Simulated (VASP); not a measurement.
## Relaxed cell of Bi2Pd (Urvantsevite): a test of cutoff and mesh

Aim: test the relaxed volume of Bi2Pd (Urvantsevite) against cutoff and mesh. The starting structure is a measured crystal structure from the Crystallography Open Database.

Method: Kohn-Sham DFT with plane waves and PAW; PBEsol, in VASP 6.6.1.

## 1. The starting structure

Symmetry: I4/mmm, No. 139, tetragonal system. The conventional cell has a = 3.362 Å, b = 3.362 Å, c = 12.983 Å, α = 90.00°, β = 90.00°, γ = 90.00°. Bi has 4 Pd at 2.97 Å nearest. Nearest to Pd lie 8 Bi at 2.97 Å. Farther neighbours are not listed.

As a file:

```cif
data_structure
_symmetry_space_group_name_H-M 'I4/mmm'
_symmetry_Int_Tables_number 139
_cell_length_a 3.3620
_cell_length_b 3.3620
_cell_length_c 12.9830
_cell_angle_alpha 90.000
_cell_angle_beta 90.000
_cell_angle_gamma 90.000
_cell_volume 146.75
loop_
_atom_site_label
_atom_site_type_symbol
_atom_site_symmetry_multiplicity
_atom_site_Wyckoff_symbol
_atom_site_fract_x
_atom_site_fract_y
_atom_site_fract_z
_atom_site_occupancy
Bi1 Bi 4 e 0.50000 0.50000 0.13700 1
Pd1 Pd 2 a 0.00000 0.00000 0.00000 1
```

## 2. Reference relaxation

File INCAR:

```
SYSTEM = Bi2Pd
PREC = Accurate
ENCUT = 450
EDIFF = 1E-06
NELM = 100
ISMEAR = 1
SIGMA = 0.1
LREAL = .FALSE.
ALGO = Normal
GGA = PS
NBANDS = 26
LORBIT = 11
LWAVE = .FALSE.
LCHARG = .FALSE.
KPAR = 2
IBRION = 2
NSW = 50
ISIF = 3
EDIFFG = -0.01
```

File POSCAR:

```
Bi2Pd
1.0
   -1.6810000000      1.6810000000      6.4915000000
    1.6810000000     -1.6810000000      6.4915000000
    1.6810000000      1.6810000000     -6.4915000000
Bi Pd
2 1
Direct
    0.6370000000      0.6370000000      0.0000000000
    0.3630000000      0.3630000000      0.0000000000
    0.0000000000      0.0000000000      0.0000000000
```

File KPOINTS:

```
Automatic mesh
0
Gamma
12 12 12
0 0 0
```

The projector-augmented-wave data sets are Bi_d and Pd (PBE family, release 64).

Run with:

```bash
$ mpirun -np 2 vasp_std
```

The program printed:

```text
[banner, memory and clock lines left out]
running    2 mpi-ranks, on    1 nodes
 distrk:  each k-point on    1 cores,    2 groups
 distr:  one band on    1 cores,    1 groups

 POSCAR found type information on POSCAR BiPd
 POSCAR found :  2 types and       3 ions
|                                                                             |
|               ----> ADVICE to this user running VASP <----                  |
|                                                                             |
|     You enforced a specific xc type in the INCAR file but a different       |
|     [... a line on the potential file left out ...]
|     I HOPE YOU KNOW WHAT YOU ARE DOING!                                     |
|                                                                             |

 LDA part: xc-table for (Slater+PW92), standard interpolation
 POSCAR, INCAR and KPOINTS ok, starting setup
 FFT: planning ... GRIDC
 FFT: planning ... GRID_SOFT
 FFT: planning ... GRID
 WAVECAR not read
 entering main loop
       N       E                     dE             d eps       ncg     rms          rms(c)
DAV:   1     0.393302390265E+03    0.39330E+03   -0.19166E+04  8512   0.172E+03
DAV:   2     0.188063402055E+02   -0.37450E+03   -0.36700E+03  8638   0.460E+02
DAV:   3    -0.143601633525E+02   -0.33167E+02   -0.32727E+02 10202   0.152E+02
DAV:   4    -0.154475869683E+02   -0.10874E+01   -0.10854E+01 10234   0.290E+01
DAV:   5    -0.154912958921E+02   -0.43709E-01   -0.43704E-01 11610   0.528E+00    0.441E+00
DAV:   6    -0.153106430431E+02    0.18065E+00   -0.31449E-01  9410   0.446E+00    0.223E+00
DAV:   7    -0.152739719913E+02    0.36671E-01   -0.15359E-01  9976   0.292E+00    0.845E-01
DAV:   8    -0.152674461225E+02    0.65259E-02   -0.51332E-02  8934   0.148E+00    0.375E-01
DAV:   9    -0.152665985501E+02    0.84757E-03   -0.56058E-03 11114   0.636E-01    0.709E-02
DAV:  10    -0.152665327512E+02    0.65799E-04   -0.53823E-04  9166   0.174E-01    0.290E-02
DAV:  11    -0.152665330888E+02   -0.33758E-06   -0.72197E-05 11310   0.654E-02    0.556E-03
DAV:  12    -0.152665323384E+02    0.75040E-06   -0.49115E-06  8316   0.196E-02
   1 F= -.15266532E+02 E0= -.15266607E+02  d E =-.152665E+02
[...]
2 F= -.15267083E+02 E0= -.15267127E+02  d E =-.550764E-03
[...]
3 F= -.15270714E+02 E0= -.15270775E+02  d E =-.418215E-02
[...]
4 F= -.15271146E+02 E0= -.15271186E+02  d E =-.431245E-03
[...]
5 F= -.15271658E+02 E0= -.15271681E+02  d E =-.943178E-03
[...]
6 F= -.15271658E+02 E0= -.15271680E+02  d E =-.943272E-03
[...]
7 F= -.15271691E+02 E0= -.15271716E+02  d E =-.331797E-04
 trial-energy change:   -0.000033  1 .order   -0.000034   -0.000041   -0.000028
 step:   4.2413(harm=  4.2413)  dis= 0.00346  next Energy=   -15.271720 (dE=-0.624E-04)
 bond charge predicted
       N       E                     dE             d eps       ncg     rms          rms(c)
DAV:   1    -0.152715921017E+02    0.98780E-04   -0.80192E-02  9888   0.164E+00    0.734E-02
DAV:   2    -0.152717703778E+02   -0.17828E-03   -0.35482E-03  9230   0.489E-01    0.424E-02
DAV:   3    -0.152717395313E+02    0.30847E-04   -0.27256E-04 11432   0.145E-01    0.249E-02
DAV:   4    -0.152717198543E+02    0.19677E-04   -0.10761E-04 11214   0.124E-01    0.641E-03
DAV:   5    -0.152717197023E+02    0.15196E-06   -0.96931E-06  9188   0.371E-02
   8 F= -.15271720E+02 E0= -.15271752E+02  d E =-.619371E-04
 curvature:  -2.16 expect dE=-0.268E-04 dE for cont linesearch -0.152E-06
 trial: gam= 0.39983 g(F)=  0.307E-06 g(S)=  0.121E-04 ort = 0.145E-05 (trialstep = 0.197E+01)
 search vector abs. value=  0.183E-04
 reached required accuracy - stopping structural energy minimisation
```

Elapsed: 9.2 min, on 2 MPI ranks of Intel Xeon 6975P-C (Granite Rapids), shared host; peak memory 0.97 GiB.

Lines that name or quote the potential files are left out of all logs, and their timing lines are given in words.

From OUTCAR (step 2):

```text
ion  position               nearest neighbor table
   1  0.637  0.637  0.000-   3 2.97   3 2.97   3 2.97   3 2.97   2 3.56   2 3.78   2 3.78   2 3.78
                             2 3.78
   2  0.363  0.363  0.000-   3 2.97   3 2.97   3 2.97   3 2.97   1 3.56   1 3.78   1 3.78   1 3.78
                             1 3.78
   3  0.000  0.000  0.000-   1 2.97   1 2.97   1 2.97   2 2.97   1 2.97   2 2.97   2 2.97   2 2.97

  LATTYP: Found a body centered tetragonal cell.
 ALAT       =     3.3620000000
 C/A-ratio  =     3.8616894706

 Subroutine GETGRP returns: Found 16 space group operations
 (whereof 16 operations were pure point group operations)

The static configuration has the point symmetry D_4h.

 Found    163 irreducible k-points:

   k-points           NKPTS =    163   k-points in BZ     NKDIM =    163   number of bands    NBANDS=     26

   dimension x,y,z NGX =    48 NGY =   48 NGZ =   48
   dimension x,y,z NGXF=    96 NGYF=   96 NGZF=   96

   ENCUT  =  450.0 eV  33.07 Ry    5.75 a.u.  11.96 11.96 11.96*2*pi/ulx,y,z

   NELECT =      40.0000    total number of electrons

 k-points in reciprocal lattice and weights: Automatic mesh
   0.00000000  0.00000000  0.00000000       0.001
   0.08333333 -0.00000000  0.00000000       0.005
   0.16666667  0.00000000 -0.00000000       0.005
   0.25000000  0.00000000  0.00000000       0.005
   0.33333333  0.00000000 -0.00000000       0.005
   0.41666667  0.00000000 -0.00000000       0.005
   0.50000000  0.00000000  0.00000000       0.002
   0.08333333  0.08333333  0.00000000       0.005
   0.16666667  0.08333333  0.00000000       0.009
[...]
-0.41666667 -0.41666667  0.41666667       0.001
   0.50000000  0.50000000  0.50000000       0.001

 average (electrostatic) potential at core
       1-101.7530       2-101.7530       3 -71.5487

 E-fermi :   9.2072

 k-point     1 :       0.0000    0.0000    0.0000
  band No.  band energies     occupation
    ...
     14       5.2307      2.00000
     15       5.9565      2.00000
     16       5.9565      2.00000
     17       6.3896      2.00000
     18       6.5639      2.00000
     19      11.0718     -0.00000
     20      11.6092      0.00000
     21      11.6092      0.00000
     22      12.3068      0.00000
     23      12.3068      0.00000
    ...

 k-point     2 :       0.0833   -0.0000    0.0000
  band No.  band energies     occupation
    ...
     14       5.2497      2.00000
     15       5.9111      2.00000
     16       5.9828      2.00000
     17       6.3924      2.00000
     18       6.5029      2.00000
     19      10.2843     -0.00000
     20      10.7243     -0.00000
     21      11.7141      0.00000
     22      12.0323      0.00000
     23      12.4130      0.00000
    ...

 k-point     3 :       0.1667    0.0000   -0.0000
  band No.  band energies     occupation
    ...
     15       5.7800      2.00000
     16       6.0539      2.00000
     17       6.3471      2.00000
     18       6.3933      2.00000
     19       8.6118      2.00000
     20       9.3377     -0.06916
     21      11.9896      0.00000
     22      11.9952      0.00000
     23      12.7274      0.00000
     24      15.4682      0.00000
    ...

  Total       -0.0103648     -0.0103648     -0.0231607      0.0000000      0.0000000      0.0000000
  in kB       -0.2296648     -0.2296648     -0.5132009      0.0000000      0.0000000      0.0000000
  external PRESSURE =      -0.3241768 kB  Pullay stress =       0.0000000 kB

  energy-cutoff  :      450.00
  volume of cell :       72.31
      direct lattice vectors                 reciprocal lattice vectors
    -1.681428379  1.681428379  6.393788194     0.000000000  0.297366219  0.078200901
     1.681428379 -1.681428379  6.393788194     0.297366219  0.000000000  0.078200901
     1.681428379  1.681428379 -6.393788194     0.297366219  0.297366219  0.000000000

 POSITION                                       TOTAL-FORCE (eV/Angst)
 -----------------------------------------------------------------------------------
      0.00000      0.00000      8.14638         0.000000      0.000000     -0.001782
      0.00000      0.00000      4.64120        -0.000000     -0.000000      0.001782
      0.00000      0.00000      0.00000        -0.000000     -0.000000      0.000000
 -----------------------------------------------------------------------------------
    total drift:                               -0.000000     -0.000000      0.000000

  FREE ENERGIE OF THE ION-ELECTRON SYSTEM (eV)
  ---------------------------------------------------
  free  energy   TOTEN  =       -15.2717197023 eV

  energy  without entropy=      -15.2718166871  energy(sigma->0) =      -15.27175203

 reached required accuracy - stopping structural energy minimisation

 total charge
# of ion       s       p       d       tot
------------------------------------------
    1        1.543   1.294   9.938  12.775
    2        1.543   1.294   9.938  12.775
    3        0.403   0.394   8.614   9.411
--------------------------------------------------
tot          3.489   2.982  28.489  34.960

[... 3 further parts left out ...]
```

CONTCAR:

```
Bi2Pd
   1.00000000000000
    -1.6814283791402431    1.6814283791402431    6.3937881943871417
     1.6814283791402431   -1.6814283791402431    6.3937881943871417
     1.6814283791402431    1.6814283791402431   -6.3937881943871417
  Bi              Pd
     2     1
Direct
     0.6370542701115297    0.6370542701115297    0.0000000000000000
     0.3629457298884702    0.3629457298884702    0.0000000000000000
     0.0000000000000000    0.0000000000000000    0.0000000000000000
```

The PAW data sets were made with PBE, which is usual practice but a small mismatch for other functionals. The run keeps the 16 symmetry operations of its start, so it cannot find a distortion of lower symmetry.

The reference relaxation ends at 24.102 Å³ an atom.

## 3. Relaxation with a cutoff of 250 eV

Against step 2 the input has ENCUT = 250.

INCAR, as its differences from that of step 2:

```diff
@@ -2,3 +2,3 @@
 PREC = Accurate
-ENCUT = 450
+ENCUT = 250
 EDIFF = 1E-06
```

POSCAR is that of step 2.

KPOINTS is that of step 2.

Run with:

```bash
$ mpirun -np 2 vasp_std
```

The program printed:

```text
[banner, memory and clock lines left out]
running    2 mpi-ranks, on    1 nodes
[...]
[... a notice as in an earlier step ...]

 LDA part: xc-table for (Slater+PW92), standard interpolation
 POSCAR, INCAR and KPOINTS ok, starting setup
[...]
entering main loop
       N       E                     dE             d eps       ncg     rms          rms(c)
DAV:   1     0.301593521500E+03    0.30159E+03   -0.14098E+04  8904   0.113E+03
DAV:   2     0.604808749492E+01   -0.29555E+03   -0.29002E+03  8992   0.354E+02
DAV:   3    -0.149901504910E+02   -0.21038E+02   -0.20834E+02 10390   0.112E+02
DAV:   4    -0.154861362478E+02   -0.49599E+00   -0.49558E+00 10688   0.176E+01
[...]
DAV:  10    -0.152719323036E+02    0.50303E-04   -0.50334E-04  9066   0.156E-01    0.270E-02
DAV:  11    -0.152719314296E+02    0.87397E-06   -0.54054E-05 10434   0.490E-02    0.456E-03
DAV:  12    -0.152719310111E+02    0.41852E-06   -0.30981E-06  7758   0.141E-02
   1 F= -.15271931E+02 E0= -.15272005E+02  d E =-.152719E+02
[... from here on, the cycles between the ionic steps are left out ...]
   2 F= -.15263523E+02 E0= -.15263562E+02  d E =0.840809E-02
   3 F= -.15282550E+02 E0= -.15282610E+02  d E =-.106191E-01
   4 F= -.15282548E+02 E0= -.15282608E+02  d E =-.106169E-01
   5 F= -.15283198E+02 E0= -.15283241E+02  d E =-.650609E-03
   6 F= -.15283917E+02 E0= -.15283967E+02  d E =-.136875E-02
   7 F= -.15283919E+02 E0= -.15283967E+02  d E =-.137149E-02
   8 F= -.15284003E+02 E0= -.15284056E+02  d E =-.834406E-04
   9 F= -.15284018E+02 E0= -.15284077E+02  d E =-.990876E-04
  10 F= -.15284048E+02 E0= -.15284110E+02  d E =-.293627E-04
 trial-energy change:   -0.000029  1 .order   -0.000039   -0.000062   -0.000015
 step:   0.6995(harm=  0.6995)  dis= 0.00135  next Energy=   -15.284060 (dE=-0.411E-04)
 reached required accuracy - stopping structural energy minimisation
```

Wall time 4.2 min (2 MPI ranks); peak memory 0.51 GiB; 8.4 min of CPU time.

OUTCAR, selected parts (step 3):

```text
  Total       -0.0123926     -0.0123926     -0.0151284      0.0000000      0.0000000      0.0000000
  in kB       -0.2772941     -0.2772941     -0.3385100      0.0000000      0.0000000      0.0000000
  external PRESSURE =      -0.2976994 kB  Pullay stress =       0.0000000 kB

 POSITION                                       TOTAL-FORCE (eV/Angst)
 -----------------------------------------------------------------------------------
      0.00000      0.00000      8.14016        -0.000000      0.000000     -0.000045
      1.67479      1.67479     -1.75821        -0.000000     -0.000000      0.000045
      0.00000      0.00000      0.00000         0.000000     -0.000000     -0.000000
 -----------------------------------------------------------------------------------
    total drift:                               -0.000000     -0.000000      0.000000

  FREE ENERGIE OF THE ION-ELECTRON SYSTEM (eV)
  ---------------------------------------------------
  free  energy   TOTEN  =       -15.2840478046 eV

  energy  without entropy=      -15.2842352839  energy(sigma->0) =      -15.28411030

[... 2 parts as in an earlier step ...]

[... 2 further parts left out ...]
[key lines of the parts left out:]
E-fermi :   9.3446
```

Logs of long relaxations may skip ionic steps without a mark.

With a cutoff of 250 eV the cell ends at 23.868 Å³ an atom, -0.97 % from the reference.

## 4. Relaxation with a 6×6×6 mesh

Against step 2 the input has a 6×6×6 mesh.

INCAR, as its differences from that of step 3:

```diff
@@ -2,3 +2,3 @@
 PREC = Accurate
-ENCUT = 250
+ENCUT = 450
 EDIFF = 1E-06
```

POSCAR is that of step 3.

File KPOINTS:

```
Automatic mesh
0
Gamma
6 6 6
0 0 0
```

Run with:

```bash
$ mpirun -np 2 vasp_std
```

The program printed:

```text
[... set-up lines as in an earlier step ...]
 entering main loop
       N       E                     dE             d eps       ncg     rms          rms(c)
DAV:   1     0.396064138200E+03    0.39606E+03   -0.19139E+04  1560   0.172E+03
DAV:   2     0.200774146189E+02   -0.37599E+03   -0.36837E+03  1582   0.464E+02
DAV:   3    -0.142791627477E+02   -0.34357E+02   -0.33890E+02  1846   0.154E+02
DAV:   4    -0.154380868841E+02   -0.11589E+01   -0.11571E+01  1886   0.295E+01
[...]
DAV:  10    -0.152686871317E+02    0.62657E-04   -0.52540E-04  1658   0.168E-01    0.290E-02
DAV:  11    -0.152686879238E+02   -0.79212E-06   -0.69596E-05  2148   0.671E-02    0.567E-03
DAV:  12    -0.152686869853E+02    0.93844E-06   -0.46297E-06  1460   0.202E-02
   1 F= -.15268687E+02 E0= -.15268762E+02  d E =-.152687E+02
[... from here on, the cycles between the ionic steps are left out ...]
   2 F= -.15271768E+02 E0= -.15271650E+02  d E =-.308061E-02
   3 F= -.15275552E+02 E0= -.15275501E+02  d E =-.686547E-02
   4 F= -.15278279E+02 E0= -.15278239E+02  d E =-.272703E-02
   5 F= -.15281258E+02 E0= -.15280965E+02  d E =-.570572E-02
   6 F= -.15281286E+02 E0= -.15281039E+02  d E =-.573379E-02
   7 F= -.15281193E+02 E0= -.15280976E+02  d E =0.930126E-04
   8 F= -.15281314E+02 E0= -.15281077E+02  d E =-.274179E-04
[...]
reached required accuracy - stopping structural energy minimisation
```

Elapsed: 2.2 min, on 2 MPI ranks; peak memory 0.69 GiB; 4.4 min of CPU time.

Parts of OUTCAR (step 4):

```text
  Total       -0.0173038     -0.0173038      0.0141832      0.0000000      0.0000000     -0.0000000
  in kB       -0.3876640     -0.3876640      0.3177514      0.0000000      0.0000000     -0.0000000
  external PRESSURE =      -0.1525255 kB  Pullay stress =       0.0000000 kB

 POSITION                                       TOTAL-FORCE (eV/Angst)
 -----------------------------------------------------------------------------------
      0.00000      0.00000      8.11688        -0.000000     -0.000000      0.007667
      0.00000      0.00000      4.58298         0.000000      0.000000     -0.007667
     -0.00000      0.00000      0.00000         0.000000      0.000000      0.000000
 -----------------------------------------------------------------------------------
    total drift:                               -0.000000      0.000000     -0.000000

  FREE ENERGIE OF THE ION-ELECTRON SYSTEM (eV)
  ---------------------------------------------------
  free  energy   TOTEN  =       -15.2813136613 eV

  energy  without entropy=      -15.2806041728  energy(sigma->0) =      -15.28107717

[... 1 part as in an earlier step ...]

[... 3 further parts left out ...]
[key lines of the parts left out:]
E-fermi :   9.4667
```

With a 6×6×6 mesh the cell ends at 23.838 Å³ an atom, -1.09 % from the reference, a by -0.2 % and c by -0.7 %.

(Part 1 of 2 ends here.)

[Lines on the potential files, build, host, timing and source positions are cut from VASP's logs without a mark.]

[Logs are printed without paths, hosts, clocks, repeated set-up lines and the standing remarks that a program may print on its own settings, such as how far it seeks lower states.]

[Hosts, paths, dates, database ids (printed as entryN), source tags and the programs' standing remarks are cut or masked in the printed files.]
